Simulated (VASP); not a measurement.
# HfOs (Pm-3m) in VASP: notebook

HfOs is run at these levels: r2SCAN; tasks: relaxation of cell and atoms, single point.

Everything below comes from runs of VASP 6.6.1. Logs are shortened: lines on timing, memory, paths and dates and some standing lists are left out, and cuts for length are marked.

## 1. The cell of the first run

It takes space group Pm-3m (No. 221, cubic). The conventional cell has a = 3.239 Å, b = 3.239 Å, c = 3.239 Å, α = 90.00°, β = 90.00°, γ = 90.00°. Hf (site symmetry m-3m) has 8 Os at 2.81 Å and 6 Hf at 3.24 Å within 3.7 Å. Within 3.7 Å of Os (site symmetry m-3m) lie 8 Hf at 2.81 Å and 6 Os at 3.24 Å.

## 2. Relaxation of cell and atoms, r2SCAN, target pressure 20 GPa, at which the enthalpy is minimised

Contents of POSCAR:

```
HfOs
1.0
    3.2390000000      0.0000000000      0.0000000000
    0.0000000000      3.2390000000      0.0000000000
    0.0000000000      0.0000000000      3.2390000000
Hf Os
1 1
Direct
    0.0000000000      0.0000000000      0.0000000000
    0.5000000000      0.5000000000      0.5000000000
```

Contents of INCAR.step1:

```
SYSTEM = HfOs
PREC = Accurate
ENCUT = 600
ISMEAR = 1
SIGMA = 0.1
LREAL = .FALSE.
LASPH = .TRUE.
NELM = 80
GGA = PE
ALGO = Normal
EDIFF = 1E-4
LWAVE = .TRUE.
LCHARG = .FALSE.
```

Contents of INCAR.step2:

```
SYSTEM = HfOs
PREC = Accurate
ENCUT = 600
EDIFF = 1E-7
ISMEAR = 1
SIGMA = 0.1
LREAL = .FALSE.
LASPH = .TRUE.
NELM = 80
ALGO = Normal
ISIF = 3
LWAVE = .FALSE.
LCHARG = .FALSE.
METAGGA = R2SCAN
LMIXTAU = .TRUE.
IBRION = 2
NSW = 80
EDIFFG = -0.01
PSTRESS = 200.0
ISTART = 1
```

Contents of KPOINTS:

```
regular mesh
0
G
  8 8 8
  0 0 0
```

Potentials or basis: VASP PAW PBE potentials, release 64 (Hf_pv, Os).

On the command line:

```bash
$ cat potpaw_PBE.64/Hf_pv/POTCAR potpaw_PBE.64/Os/POTCAR > POTCAR
$ cp INCAR.step1 INCAR
$ mpirun -np 1 vasp_std > vasp.out
$ cp INCAR.step2 INCAR
$ mpirun -np 1 vasp_std > vasp.out
```

OUTCAR:

```text
SYSTEM = HfOs
   PREC = Accurate
   ENCUT = 600
   EDIFF = 1E-7
   ISMEAR = 1
   LREAL = .FALSE.
   LASPH = .TRUE.
   NELM = 80
   ISIF = 3
   METAGGA = R2SCAN
   IBRION = 2
   NSW = 80
   EDIFFG = -0.01
   PSTRESS = 200.0
   ISTART = 1

 ion  position               nearest neighbor table
   1  0.000  0.000  0.000-   2 2.81   2 2.81   2 2.81   2 2.81   2 2.81   2 2.81   2 2.81   2 2.81

   2  0.500  0.500  0.500-   1 2.81   1 2.81   1 2.81   1 2.81   1 2.81   1 2.81   1 2.81   1 2.81

  LATTYP: Found a simple cubic cell.
 ALAT       =     3.2390000000

  Lattice vectors:

 A1 = (   3.2390000000,   0.0000000000,   0.0000000000)
 A2 = (   0.0000000000,   3.2390000000,   0.0000000000)
 A3 = (   0.0000000000,   0.0000000000,   3.2390000000)

Analysis of symmetry for initial positions (statically):
=====================================================================
 Subroutine PRICEL returns:
 Original cell was already a primitive cell.

 Routine SETGRP: Setting up the symmetry group for a
 simple cubic supercell.

 Subroutine GETGRP returns: Found 48 space group operations
 (whereof 48 operations were pure point group operations)
 out of a pool of 48 trial point group operations.

The static configuration has the point symmetry O_h .

Analysis of symmetry for dynamics (positions and initial velocities):
=====================================================================
 Subroutine PRICEL returns:
 Original cell was already a primitive cell.

 Routine SETGRP: Setting up the symmetry group for a
 simple cubic supercell.

 Subroutine GETGRP returns: Found 48 space group operations
 (whereof 48 operations were pure point group operations)
 out of a pool of 48 trial point group operations.

The dynamic configuration has the point symmetry O_h .

 Subroutine INISYM returns: Found 48 space group operations
 (whereof 48 operations are pure point group operations),
 and found     1 'primitive' translations

----------------------------------------------------------------------------------------

                                     Primitive cell

  volume of cell :      33.9807

  direct lattice vectors                    reciprocal lattice vectors
     3.239000000  0.000000000  0.000000000     0.308737265  0.000000000  0.000000000
     0.000000000  3.239000000  0.000000000     0.000000000  0.308737265  0.000000000
     0.000000000  0.000000000  3.239000000     0.000000000  0.000000000  0.308737265

  length of vectors
     3.239000000  3.239000000  3.239000000     0.308737265  0.308737265  0.308737265

  position of ions in fractional coordinates (direct lattice)
     0.000000000  0.000000000  0.000000000
     0.500000000  0.500000000  0.500000000

  ion indices of the primitive-cell ions
   primitive index   ion index
                 1           1
                 2           2

----------------------------------------------------------------------------------------

 KPOINTS: regular mesh

Automatic generation of k-mesh.
 Grid dimensions read from file:
 generate k-points for:    8    8    8

 Generating k-lattice:

  Cartesian coordinates                     Fractional coordinates (reciprocal lattice)
     0.038592158  0.000000000  0.000000000     0.125000000  0.000000000  0.000000000
     0.000000000  0.038592158  0.000000000     0.000000000  0.125000000  0.000000000
     0.000000000  0.000000000  0.038592158     0.000000000  0.000000000  0.125000000

  Length of vectors
     0.038592158  0.038592158  0.038592158

  Shift w.r.t. Gamma in fractional coordinates (k-lattice)
     0.000000000  0.000000000  0.000000000

 Subroutine IBZKPT returns following result:
 ===========================================

 Found     35 irreducible k-points:

 Following reciprocal coordinates:
            Coordinates               Weight
  0.000000  0.000000  0.000000      1.000000
  0.125000  0.000000  0.000000      6.000000
  0.250000  0.000000  0.000000      6.000000
  0.375000  0.000000  0.000000      6.000000
  0.500000  0.000000  0.000000      3.000000
  0.125000  0.125000  0.000000     12.000000
[... 16 lines left out ...]
  0.375000  0.375000  0.125000     24.000000
  0.500000  0.375000  0.125000     24.000000
 [... further k-points ...]
   k-points           NKPTS =     35   k-points in BZ     NKDIM =     35   number of bands    NBANDS=     13
   number of dos      NEDOS =    301   number of ions     NIONS =      2
   total plane-waves  NPLWV =  21952
   dimension x,y,z NGX =    28 NGY =   28 NGZ =   28
   dimension x,y,z NGXF=    56 NGYF=   56 NGZF=   56
   ions per type =               1   1
   NGX,Y,Z   is equivalent  to a cutoff of  14.37, 14.37, 14.37 a.u.
   NGXF,Y,Z  is equivalent  to a cutoff of  28.74, 28.74, 28.74 a.u.
 SYSTEM =  HfOs
   PREC   = accura    normal or accurate (medium, high low for compatibility)
   ISTART =      1    job   : 0-new  1-cont  2-samecut
   ICHARG =      0    charge: 1-file 2-atom 10-const
   ISPIN  =      1    spin polarized calculation?
   LNONCOLLINEAR =      F non collinear calculations
   LSORBIT =      F    spin-orbit coupling
   LASPH  =      T    aspherical Exc in radial PAW
   ENCUT  =  600.0 eV  44.10 Ry    6.64 a.u.   6.47  6.47  6.47*2*pi/ulx,y,z
   NELM   =     80;   NELMIN=  2; NELMDL=  0     # of ELM steps
   EDIFF  = 0.1E-06   stopping-criterion for ELM
   LREAL  =      F    real-space projection
   EDIFFG = -.1E-01   stopping-criterion for IOM
   NSW    =     80    number of steps for IOM
   IBRION =      2    ionic relax: 0-MD 1-quasi-New 2-CG
   NFREE  =      1    steps in history (QN), initial steepest desc. (CG)
   ISIF   =      3    stress and relaxation
   ISYM   =      2    0-nonsym 1-usesym 2-fastsym
   POTIM  = 0.5000    time-step for ionic-motion
   TEBEG  =    0.0;   TEEND  =   0.0 temperature during run
   PSTRESS=  200.0 pullay stress
   NELECT =      18.0000    total number of electrons
   NUPDOWN=      -1.0000    fix difference up-down
   EMIN   =  10.00;   EMAX   =-10.00  energy-range for DOS
   EFERMI =   0.00;   METHOD = LEGACY
   ISMEAR =     1;   SIGMA  =   0.10  broadening in eV -4-tet -1-fermi 0-gaus
   EFERMI_NEDOS =   21; number of points for ismear=-14 and -15
   IALGO  =     38    algorithm
   IMIX   =      4    mixing-type and parameters
     AMIX     =   0.40;   BMIX     =  1.00
     AMIX_MAG =   1.60;   BMIX_MAG =  1.00
  volume/ion in A,a.u.               =      16.99       114.66
  Fermi-wavevector in a.u.,A,eV,Ry     =   1.324610  2.503150 23.872671  1.754592
  Thomas-Fermi vector in A             =   2.454132
   LORBIT       =      0    0 simple, 1 ext, 2 COOP (PROOUT), +10 PAW based schemes
   METAGGA = R2SCAN    functional components
   LHFCALC =     F    Hartree Fock is set to
   AEXX    =    0.0000 exact exchange contribution
   IVDW    =     0    specifies the selected vdW correction
   LEPSILON=     F    determine dielectric tensor
   LRPA    =     F    only Hartree local field effects (RPA)
 conjugate gradient relaxation of ions
 non-spin polarized calculation
 Methfessel and Paxton  Order N= 1 SIGMA  =   0.10
  energy-cutoff  :      600.00
  volume of cell :       33.98
 maximum number of plane-waves:      1145
 NGX is ok and might be reduce to    28
   NGX = 13   NGY = 13   NGZ = 13

--------------------------------------- Ionic step        1  -------------------------------------------

 number of electron      18.0000002 magnetization

 Free energy of the ion-electron system (eV)
  ---------------------------------------------------
  ext. energy  EPLUGINS =         0.00000000
  ---------------------------------------------------
  free energy    TOTEN  =       -99.81433412 eV

  energy without entropy =      -99.81435634  energy(sigma->0) =      -99.81434152

------------------------ aborting loop because EDIFF is reached ----------------------------------------

  FORCE on cell =-STRESS in cart. coord.  units (eV):
  Direction    XX          YY          ZZ          XY          YZ          ZX
  --------------------------------------------------------------------------------------
  -------------------------------------------------------------------------------------
  Total       -0.0201647     -0.0201647     -0.0201647      0.0000000      0.0000000     -0.0000000
  in kB       -0.9507579     -0.9507579     -0.9507579      0.0000000      0.0000000     -0.0000000
  external PRESSURE =    -200.9507579 kB  Pullay stress =     200.0000000 kB

 VOLUME and BASIS-vectors are now :
 -----------------------------------------------------------------------------
  energy-cutoff  :      600.00
  volume of cell :       33.98
      direct lattice vectors                 reciprocal lattice vectors
     3.239000000  0.000000000  0.000000000     0.308737265  0.000000000  0.000000000
     0.000000000  3.239000000  0.000000000     0.000000000  0.308737265  0.000000000
     0.000000000  0.000000000  3.239000000     0.000000000  0.000000000  0.308737265
[... 8 lines left out ...]
  FREE ENERGIE OF THE ION-ELECTRON SYSTEM (eV)
  ---------------------------------------------------
  free  energy   TOTEN  =       -99.8143341153 eV

  energy  without entropy=      -99.8143563376  energy(sigma->0) =      -99.81434152

  enthalpy is  TOTEN    =       -95.5725139019 eV   P V=        4.2418202134

--------------------------------------- Ionic step        2  -------------------------------------------

 number of electron      18.0000000 magnetization

 E-fermi :  10.8089     XC(G=0): -15.8870

 val. band max:       10.7781414815   @ k =   0.5000   0.1250   0.1250
 cond. band min:      11.3290896502   @ k =   0.3750   0.1250   0.1250
 fundamental gap:      0.5509481687
 Fermi energy:        10.8088888437

 k-point     1 :       0.0000    0.0000    0.0000
  band No.  band energies     occupation
      1     -19.9930      2.00000
      2     -19.9930      2.00000
      3     -19.9930      2.00000
      4      -0.2741      2.00000
      5       2.1629      2.00000
      6       2.1629      2.00000
      7       8.2704      2.00000
      8       8.2704      2.00000
      9       8.2704      2.00000
     10      14.2678      0.00000
     11      14.2678      0.00000
     12      19.7232      0.00000
     13      19.7232      0.00000

 k-point     2 :       0.1250    0.0000    0.0000
  band No.  band energies     occupation
      1     -20.2044      2.00000
      2     -19.9945      2.00000
      3     -19.9945      2.00000
      4       0.3013      2.00000
      5       2.4041      2.00000
      6       2.6768      2.00000
      7       8.2118      2.00000
      8       8.2118      2.00000
      9       8.4430      2.00000
     10      13.3753      0.00000
     11      14.5686      0.00000
[... 459 lines left out ...]
  FREE ENERGIE OF THE ION-ELECTRON SYSTEM (eV)
  ---------------------------------------------------
  free  energy   TOTEN  =       -99.6853063228 eV

  energy  without entropy=      -99.6852194278  energy(sigma->0) =      -99.68527736

  enthalpy is  TOTEN    =       -95.7279345791 eV   P V=        3.9573717437

--------------------------------------- Ionic step        5  -------------------------------------------

 number of electron      17.9999999 magnetization

 Free energy of the ion-electron system (eV)
  ---------------------------------------------------
  ext. energy  EPLUGINS =         0.00000000
  ---------------------------------------------------
  free energy    TOTEN  =       -99.67982374 eV

  energy without entropy =      -99.67979494  energy(sigma->0) =      -99.67981414

 E-fermi :   7.9107     XC(G=0): -14.2658

 val. band max:        7.8741240977   @ k =   0.5000   0.3750   0.0000
 cond. band min:       8.0874126132   @ k =   0.3750   0.1250   0.0000
 fundamental gap:      0.2132885155
 Fermi energy:         7.9107467201

 k-point     1 :       0.0000    0.0000    0.0000
  band No.  band energies     occupation
      1     -23.5823      2.00000
      2     -23.5823      2.00000
      3     -23.5823      2.00000
      4      -2.1112      2.00000
      5       1.6704      2.00000
      6       1.6704      2.00000
      7       5.8621      2.00000
      8       5.8621      2.00000
      9       5.8621      2.00000
     10      10.7086      0.00000
     11      10.7086      0.00000
     12      14.5811      0.00000
     13      14.5811      0.00000

 k-point     2 :       0.1250    0.0000    0.0000
  band No.  band energies     occupation
      1     -23.6645      2.00000
      2     -23.5798      2.00000
      3     -23.5798      2.00000
      4      -1.7071      2.00000
      5       1.8573      2.00000
      6       1.9760      2.00000
      7       5.8010      2.00000
      8       5.8010      2.00000
      9       5.9816      2.00000
     10      10.1483      0.00000
     11      10.8674      0.00000
[... 376 lines left out ...]
 POSITION                                       TOTAL-FORCE (eV/Angst)
 -----------------------------------------------------------------------------------
      0.00000      0.00000      0.00000        -0.000000     -0.000000      0.000000
      1.58172      1.58172      1.58172         0.000000      0.000000      0.000000
 -----------------------------------------------------------------------------------
    total drift:                               -0.000000      0.000000      0.000000

  FREE ENERGIE OF THE ION-ELECTRON SYSTEM (eV)
  ---------------------------------------------------
  free  energy   TOTEN  =       -99.6798237434 eV

  energy  without entropy=      -99.6797949385  energy(sigma->0) =      -99.67981414

  enthalpy is  TOTEN    =       -95.7280072648 eV   P V=        3.9518164786

 reached required accuracy - stopping structural energy minimisation
```

It took 4.7 min on 1 thread of Intel Xeon Platinum 8375C at 2.90GHz (Ice Lake), shared host; peak memory 0.19 GiB.

What came out:

- Free energy: -99.6798 eV
- Relaxed volume: 15.83 Å³/atom
- Relaxed cell: a = 3.163 Å, b = 3.163 Å, c = 3.163 Å, α = 90.00°, β = 90.00°, γ = 90.00°
- Space group after relaxing (to 0.1 Å): Pm-3m (No. 221)
- Energy change on relaxing (the run minimises the enthalpy): +67.3 meV/atom
- Ionic steps: 5
- Pressure after relaxing: 20.0 GPa
- Band gap on the k mesh: zero (bands 9 and 10 overlap by 1.84 eV)

The path:
```tsv
step	energy change (eV)	largest force (eV/Å)	pressure (GPa)	volume (Å³)
1	0.0000	0.0000	-0.10	33.98
2	3.4088	0.0000	153.46	24.54
3	0.1106	0.0000	17.91	31.86
4	0.1290	0.0000	19.56	31.70
5	0.1345	0.0000	20.03	31.66
```

Final structure:
```
CELL_PARAMETERS angstrom
3.16344 0.00000 0.00000
0.00000 3.16344 0.00000
0.00000 0.00000 3.16344
ATOMIC_POSITIONS crystal
Hf 0.00000 0.00000 0.00000
Os 0.50000 0.50000 0.50000
```

Caveat: the cell is relaxed towards a set pressure, so the run minimises the enthalpy, not the energy; the PAW data sets were made with another functional, which shifts forces and pressure a little; spin-orbit coupling is left out, which moves the levels of the heavy elements.

(Part 1 of 2 ends here.)

The gap in the log of VASP goes by the Fermi energy; the results here count the filled bands.